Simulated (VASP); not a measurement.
# TiAs (P6_3/mmc) in VASP: notebook

TiAs is run at these levels: r2SCAN; tasks: single point.

All numbers are computed with VASP 6.6.1; they aren't measurements. Logs are shortened: lines on timing, memory, paths and dates and some standing lists are left out, and cuts for length are marked.

### Step 1. The cell of the first run

It takes space group P6_3/mmc (No. 194, hexagonal). The conventional cell has a = 3.765 Å, b = 3.765 Å, c = 6.084 Å, α = 90.00°, β = 90.00°, γ = 120.00°. Within 3.5 Å of Ti (site symmetry -3m) lie 6 As at 2.65 Å and 2 Ti at 3.04 Å. As (site symmetry -6m2) has 6 Ti at 2.65 Å within 3.5 Å.

### Step 2. Single point, r2SCAN (18.68 Å³/atom)

Contents of POSCAR:

```
TiAs
1.0
    3.7653385680      0.0000000000      0.0000000000
   -1.8826692840      3.2608788537      0.0000000000
    0.0000000000      0.0000000000      6.0844780002
Ti As
2 2
Direct
    0.0000000000      0.0000000000      0.5000000000
    0.0000000000      0.0000000000      0.0000000000
    0.6666666667      0.3333333333      0.7500000000
    0.3333333333      0.6666666667      0.2500000000
```

Contents of INCAR.step1:

```
SYSTEM = TiAs
PREC     = Accurate       ! precision mode
ENCUT    = 520            ! plane-wave cutoff, eV
ISMEAR   = 0              ! smearing method
SIGMA    = 0.1            ! smearing width, eV
LREAL    = .False.        ! projectors in reciprocal space
LASPH    = .True.         ! aspherical terms in the spheres
NELM     = 100            ! most SCF steps
NBANDS   = 25             ! bands
GGA      = PE             ! functional
ALGO     = Normal         ! electronic algorithm
EDIFF    = 1E-4           ! SCF threshold, eV
LWAVE    = .True.         ! write WAVECAR
LCHARG   = .False.        ! write CHGCAR
```

Contents of INCAR.step2:

```
SYSTEM = TiAs
PREC     = Accurate       ! precision mode
ENCUT    = 520            ! plane-wave cutoff, eV
EDIFF    = 1E-7           ! SCF threshold, eV
ISMEAR   = 0              ! smearing method
SIGMA    = 0.1            ! smearing width, eV
LREAL    = .False.        ! projectors in reciprocal space
LASPH    = .True.         ! aspherical terms in the spheres
NELM     = 100            ! most SCF steps
ALGO     = Normal         ! electronic algorithm
ISIF     = 2              ! what is computed and relaxed
LWAVE    = .False.        ! write WAVECAR
LCHARG   = .True.         ! write CHGCAR
METAGGA  = R2SCAN         ! meta-GGA
LMIXTAU  = .True.       
LELF     = .True.         ! ELF
LVHAR    = .True.       
NBANDS   = 25             ! bands
ISTART   = 1
```

Contents of KPOINTS:

```
regular mesh
0
Gamma
  12 12 8
  0 0 0
```

Potentials or basis: VASP PAW PBE potentials, release 64 (Ti_sv, As).

On the command line:

```sh
$ cat potpaw_PBE.64/Ti_sv/POTCAR potpaw_PBE.64/As/POTCAR > POTCAR
$ cp INCAR.step1 INCAR
$ mpirun -np 1 vasp_std > vasp.out
$ cp INCAR.step2 INCAR
$ mpirun -np 1 vasp_std > vasp.out
```

OUTCAR:

```text
SYSTEM = TiAs
   PREC = Accurate
   ENCUT = 520
   EDIFF = 1E-7
   ISMEAR = 0
   LREAL = .False.
   LASPH = .True.
   NELM = 100
   ISIF = 2
   METAGGA = R2SCAN
   ISTART = 1

 ion  position               nearest neighbor table
   1  0.000  0.000  0.500-   3 2.65   4 2.65   4 2.65   3 2.65   3 2.65   4 2.65
   2  0.000  0.000  0.000-   3 2.65   4 2.65   4 2.65   3 2.65   3 2.65   4 2.65
   3  0.667  0.333  0.750-   1 2.65   2 2.65   1 2.65   2 2.65   1 2.65   2 2.65
   4  0.333  0.667  0.250-   1 2.65   2 2.65   1 2.65   2 2.65   1 2.65   2 2.65

  LATTYP: Found a hexagonal cell.
 ALAT       =     3.7653385680
 C/A-ratio  =     1.6159179023

  Lattice vectors:

 A1 = (   3.7653385680,   0.0000000000,   0.0000000000)
 A2 = (  -1.8826692840,   3.2608788537,   0.0000000000)
 A3 = (   0.0000000000,   0.0000000000,   6.0844780002)

Analysis of symmetry for initial positions (statically):
=====================================================================
 Subroutine PRICEL returns:
 Original cell was already a primitive cell.

 Routine SETGRP: Setting up the symmetry group for a
 hexagonal supercell.

 Subroutine GETGRP returns: Found 24 space group operations
 (whereof 12 operations were pure point group operations)
 out of a pool of 24 trial point group operations.

The static configuration has the point symmetry D_3d.
 The point group associated with its full space group is D_6h.

Analysis of symmetry for dynamics (positions and initial velocities):
=====================================================================
 Subroutine PRICEL returns:
 Original cell was already a primitive cell.

 Routine SETGRP: Setting up the symmetry group for a
 hexagonal supercell.

 Subroutine GETGRP returns: Found 24 space group operations
 (whereof 12 operations were pure point group operations)
 out of a pool of 24 trial point group operations.

The dynamic configuration has the point symmetry D_3d.
 The point group associated with its full space group is D_6h.

 Subroutine INISYM returns: Found 24 space group operations
 (whereof 12 operations are pure point group operations),
 and found     1 'primitive' translations

----------------------------------------------------------------------------------------

                                     Primitive cell

  volume of cell :      74.7071

  direct lattice vectors                    reciprocal lattice vectors
     3.765338568  0.000000000  0.000000000     0.265580367  0.153332897  0.000000000
    -1.882669284  3.260878854  0.000000000     0.000000000  0.306665793  0.000000000
     0.000000000  0.000000000  6.084478000     0.000000000  0.000000000  0.164352636

  length of vectors
     3.765338568  3.765338568  6.084478000     0.306665793  0.306665793  0.164352636

  position of ions in fractional coordinates (direct lattice)
     0.000000000  0.000000000  0.500000000
     0.000000000  0.000000000  0.000000000
     0.666666667  0.333333333  0.750000000
     0.333333333  0.666666667  0.250000000

  ion indices of the primitive-cell ions
   primitive index   ion index
                 1           1
                 2           2
                 3           3
                 4           4

----------------------------------------------------------------------------------------

 KPOINTS: regular mesh

Automatic generation of k-mesh.
 Grid dimensions read from file:
 generate k-points for:   12   12    8

 Generating k-lattice:

  Cartesian coordinates                     Fractional coordinates (reciprocal lattice)
     0.022131697  0.012777741  0.000000000     0.083333333  0.000000000  0.000000000
     0.000000000  0.025555483  0.000000000     0.000000000  0.083333333  0.000000000
     0.000000000  0.000000000  0.020544080     0.000000000  0.000000000  0.125000000

  Length of vectors
     0.025555483  0.025555483  0.020544080

  Shift w.r.t. Gamma in fractional coordinates (k-lattice)
     0.000000000  0.000000000  0.000000000

 Subroutine IBZKPT returns following result:
 ===========================================

 Found     95 irreducible k-points:

 Following reciprocal coordinates:
            Coordinates               Weight
  0.000000  0.000000  0.000000      1.000000
  0.083333  0.000000  0.000000      6.000000
  0.166667  0.000000  0.000000      6.000000
  0.250000  0.000000  0.000000      6.000000
  0.333333  0.000000  0.000000      6.000000
  0.416667  0.000000  0.000000      6.000000
[... 16 lines left out ...]
  0.250000  0.000000  0.125000     12.000000
  0.333333  0.000000  0.125000     12.000000
 [... further k-points ...]
   k-points           NKPTS =     95   k-points in BZ     NKDIM =     95   number of bands    NBANDS=     25
   number of dos      NEDOS =    301   number of ions     NIONS =      4
   total plane-waves  NPLWV =  37632
   dimension x,y,z NGX =    28 NGY =   28 NGZ =   48
   dimension x,y,z NGXF=    56 NGYF=   56 NGZF=   96
   ions per type =               2   2
   NGX,Y,Z   is equivalent  to a cutoff of  12.36, 12.36, 13.12 a.u.
   NGXF,Y,Z  is equivalent  to a cutoff of  24.72, 24.72, 26.23 a.u.
 SYSTEM =  TiAs
   PREC   = accura    normal or accurate (medium, high low for compatibility)
   ISTART =      1    job   : 0-new  1-cont  2-samecut
   ICHARG =      0    charge: 1-file 2-atom 10-const
   ISPIN  =      1    spin polarized calculation?
   LNONCOLLINEAR =      F non collinear calculations
   LSORBIT =      F    spin-orbit coupling
   LASPH  =      T    aspherical Exc in radial PAW
   ENCUT  =  520.0 eV  38.22 Ry    6.18 a.u.   7.00  7.00 11.31*2*pi/ulx,y,z
   NELM   =    100;   NELMIN=  2; NELMDL=  0     # of ELM steps
   EDIFF  = 0.1E-06   stopping-criterion for ELM
   LREAL  =      F    real-space projection
   EDIFFG = 0.1E-05   stopping-criterion for IOM
   NSW    =      0    number of steps for IOM
   IBRION =     -1    ionic relax: 0-MD 1-quasi-New 2-CG
   NFREE  =      0    steps in history (QN), initial steepest desc. (CG)
   ISIF   =      2    stress and relaxation
   ISYM   =      2    0-nonsym 1-usesym 2-fastsym
   POTIM  = 0.5000    time-step for ionic-motion
   TEBEG  =    0.0;   TEEND  =   0.0 temperature during run
   PSTRESS=    0.0 pullay stress
   NELECT =      34.0000    total number of electrons
   NUPDOWN=      -1.0000    fix difference up-down
   EMIN   =  10.00;   EMAX   =-10.00  energy-range for DOS
   EFERMI =   0.00;   METHOD = LEGACY
   ISMEAR =     0;   SIGMA  =   0.10  broadening in eV -4-tet -1-fermi 0-gaus
   EFERMI_NEDOS =   21; number of points for ismear=-14 and -15
   IALGO  =     38    algorithm
   IMIX   =      4    mixing-type and parameters
     AMIX     =   0.40;   BMIX     =  1.00
     AMIX_MAG =   1.60;   BMIX_MAG =  1.00
  volume/ion in A,a.u.               =      18.68       126.04
  Fermi-wavevector in a.u.,A,eV,Ry     =   1.259255  2.379648 21.575084  1.585724
  Thomas-Fermi vector in A             =   2.392824
   LORBIT       =      0    0 simple, 1 ext, 2 COOP (PROOUT), +10 PAW based schemes
   METAGGA = R2SCAN    functional components
   LHFCALC =     F    Hartree Fock is set to
   AEXX    =    0.0000 exact exchange contribution
   IVDW    =     0    specifies the selected vdW correction
   LEPSILON=     F    determine dielectric tensor
   LRPA    =     F    only Hartree local field effects (RPA)
 non-spin polarized calculation
 Gauss-broadening in eV      SIGMA  =   0.10
  energy-cutoff  :      520.00
  volume of cell :       74.71
 maximum number of plane-waves:      2033
 NGX is ok and might be reduce to    28
   NGX = 13   NGY = 13   NGZ = 23

 number of electron      34.0000002 magnetization

 Free energy of the ion-electron system (eV)
  ---------------------------------------------------
  ext. energy  EPLUGINS =         0.00000000
  ---------------------------------------------------
  free energy    TOTEN  =       -59.48623957 eV

  energy without entropy =      -59.47045581  energy(sigma->0) =      -59.47834769

 E-fermi :   7.1857     XC(G=0): -11.4386

 val. band max:        7.1749821781   @ k =   0.3333   0.1667   0.5000
 cond. band min:       7.1949806132   @ k =   0.2500   0.2500   0.3750
 fundamental gap:      0.0199984351
 Fermi energy:         7.1857274081

 k-point     1 :       0.0000    0.0000    0.0000
  band No.  band energies     occupation
      1     -52.8431      2.00000
      2     -52.8176      2.00000
      3     -28.1099      2.00000
      4     -28.1099      2.00000
      5     -28.0822      2.00000
      6     -28.0822      2.00000
[... 17 lines left out ...]
     24      10.1013      0.00000
     25      11.5086      0.00000

 k-point     2 :       0.0833    0.0000    0.0000
  band No.  band energies     occupation
      1     -52.8429      2.00000
      2     -52.8174      2.00000
      3     -28.1133      2.00000
      4     -28.1107      2.00000
      5     -28.0851      2.00000
      6     -28.0829      2.00000
[... 17 lines left out ...]
     24      10.0819      0.00000
     25      11.1567      0.00000

 k-point     3 :       0.1667    0.0000    0.0000
  band No.  band energies     occupation
      1     -52.8422      2.00000
      2     -52.8168      2.00000
      3     -28.1227      2.00000
      4     -28.1129      2.00000
      5     -28.0927      2.00000
      6     -28.0846      2.00000
[... 17 lines left out ...]
     24      10.0261      0.00000
     25      10.5565      0.00000

 k-point     4 :       0.2500    0.0000    0.0000
  band No.  band energies     occupation
      1     -52.8414      2.00000
      2     -52.8160      2.00000
      3     -28.1354      2.00000
      4     -28.1160      2.00000
      5     -28.1032      2.00000
      6     -28.0869      2.00000
[... 17 lines left out ...]
     24       9.9900      0.00000
     25      10.4449      0.00000
[... 477 lines left out ...]
 k-point    22 :       0.1667    0.0000    0.1250
  band No.  band energies     occupation
      1     -52.8413      2.00000
      2     -52.8177      2.00000
      3     -28.1215      2.00000
      4     -28.1119      2.00000
      5     -28.0939      2.00000
      6     -28.0857      2.00000
[... 17 lines left out ...]
     24       9.8150      0.00000
     25      10.6094      0.00000

 k-point    23 :       0.2500    0.0000    0.1250
  band No.  band energies     occupation
      1     -52.8404      2.00000
      2     -52.8169      2.00000
      3     -28.1342      2.00000
      4     -28.1149      2.00000
      5     -28.1044      2.00000
      6     -28.0880      2.00000
[... 17 lines left out ...]
     24       9.8688      0.00000
     25      10.4567      0.00000

 k-point    24 :       0.3333    0.0000    0.1250
  band No.  band energies     occupation
      1     -52.8396      2.00000
      2     -52.8162      2.00000
      3     -28.1468      2.00000
      4     -28.1179      2.00000
      5     -28.1149      2.00000
      6     -28.0904      2.00000
[... 17 lines left out ...]
     24       9.7672      0.00000
     25      10.9498      0.00000

 [... further k-points ...]

------------------------ aborting loop because EDIFF is reached ----------------------------------------

  FORCE on cell =-STRESS in cart. coord.  units (eV):
  Direction    XX          YY          ZZ          XY          YZ          ZX
  --------------------------------------------------------------------------------------
  -------------------------------------------------------------------------------------
  Total       -2.8370378     -2.8370378     -2.7301701      0.0000000      0.0000000      0.0000000
  in kB      -60.8434290    -60.8434290    -58.5515332      0.0000000      0.0000000      0.0000000
  external PRESSURE =     -60.0794637 kB  Pullay stress =       0.0000000 kB

 VOLUME and BASIS-vectors are now :
 -----------------------------------------------------------------------------
  energy-cutoff  :      520.00
  volume of cell :       74.71
      direct lattice vectors                 reciprocal lattice vectors
     3.765338568  0.000000000  0.000000000     0.265580367  0.153332897  0.000000000
    -1.882669284  3.260878854  0.000000000     0.000000000  0.306665793  0.000000000
     0.000000000  0.000000000  6.084478000     0.000000000  0.000000000  0.164352636

 POSITION                                       TOTAL-FORCE (eV/Angst)
 -----------------------------------------------------------------------------------
      0.00000      0.00000      3.04224        -0.000000      0.000000      0.000000
      0.00000      0.00000      0.00000        -0.000000      0.000000      0.000000
      1.88267      1.08696      4.56336        -0.000000     -0.000000     -0.000000
     -0.00000      2.17392      1.52112         0.000000      0.000000      0.000000
 -----------------------------------------------------------------------------------
    total drift:                               -0.000000      0.000000      0.000000

  FREE ENERGIE OF THE ION-ELECTRON SYSTEM (eV)
  ---------------------------------------------------
  free  energy   TOTEN  =       -59.4862395728 eV

  energy  without entropy=      -59.4704558145  energy(sigma->0) =      -59.47834769
```

Wall time 9.7 min (1 thread of Intel Xeon Platinum 8375C at 2.90GHz (Ice Lake), shared host); peak memory 0.31 GiB.

Results:

```yaml
Free_energy: -59.4862 eV
Pressure: -6.0 GPa
Band_gap_on_the_k_mesh: zero (bands 17 and 18 overlap by 0.70 eV)
```

Caveat: the cell stands under tension; the PAW data sets were made with another functional, which shifts forces and pressure a little.

(Continued in part 2 of 2.)
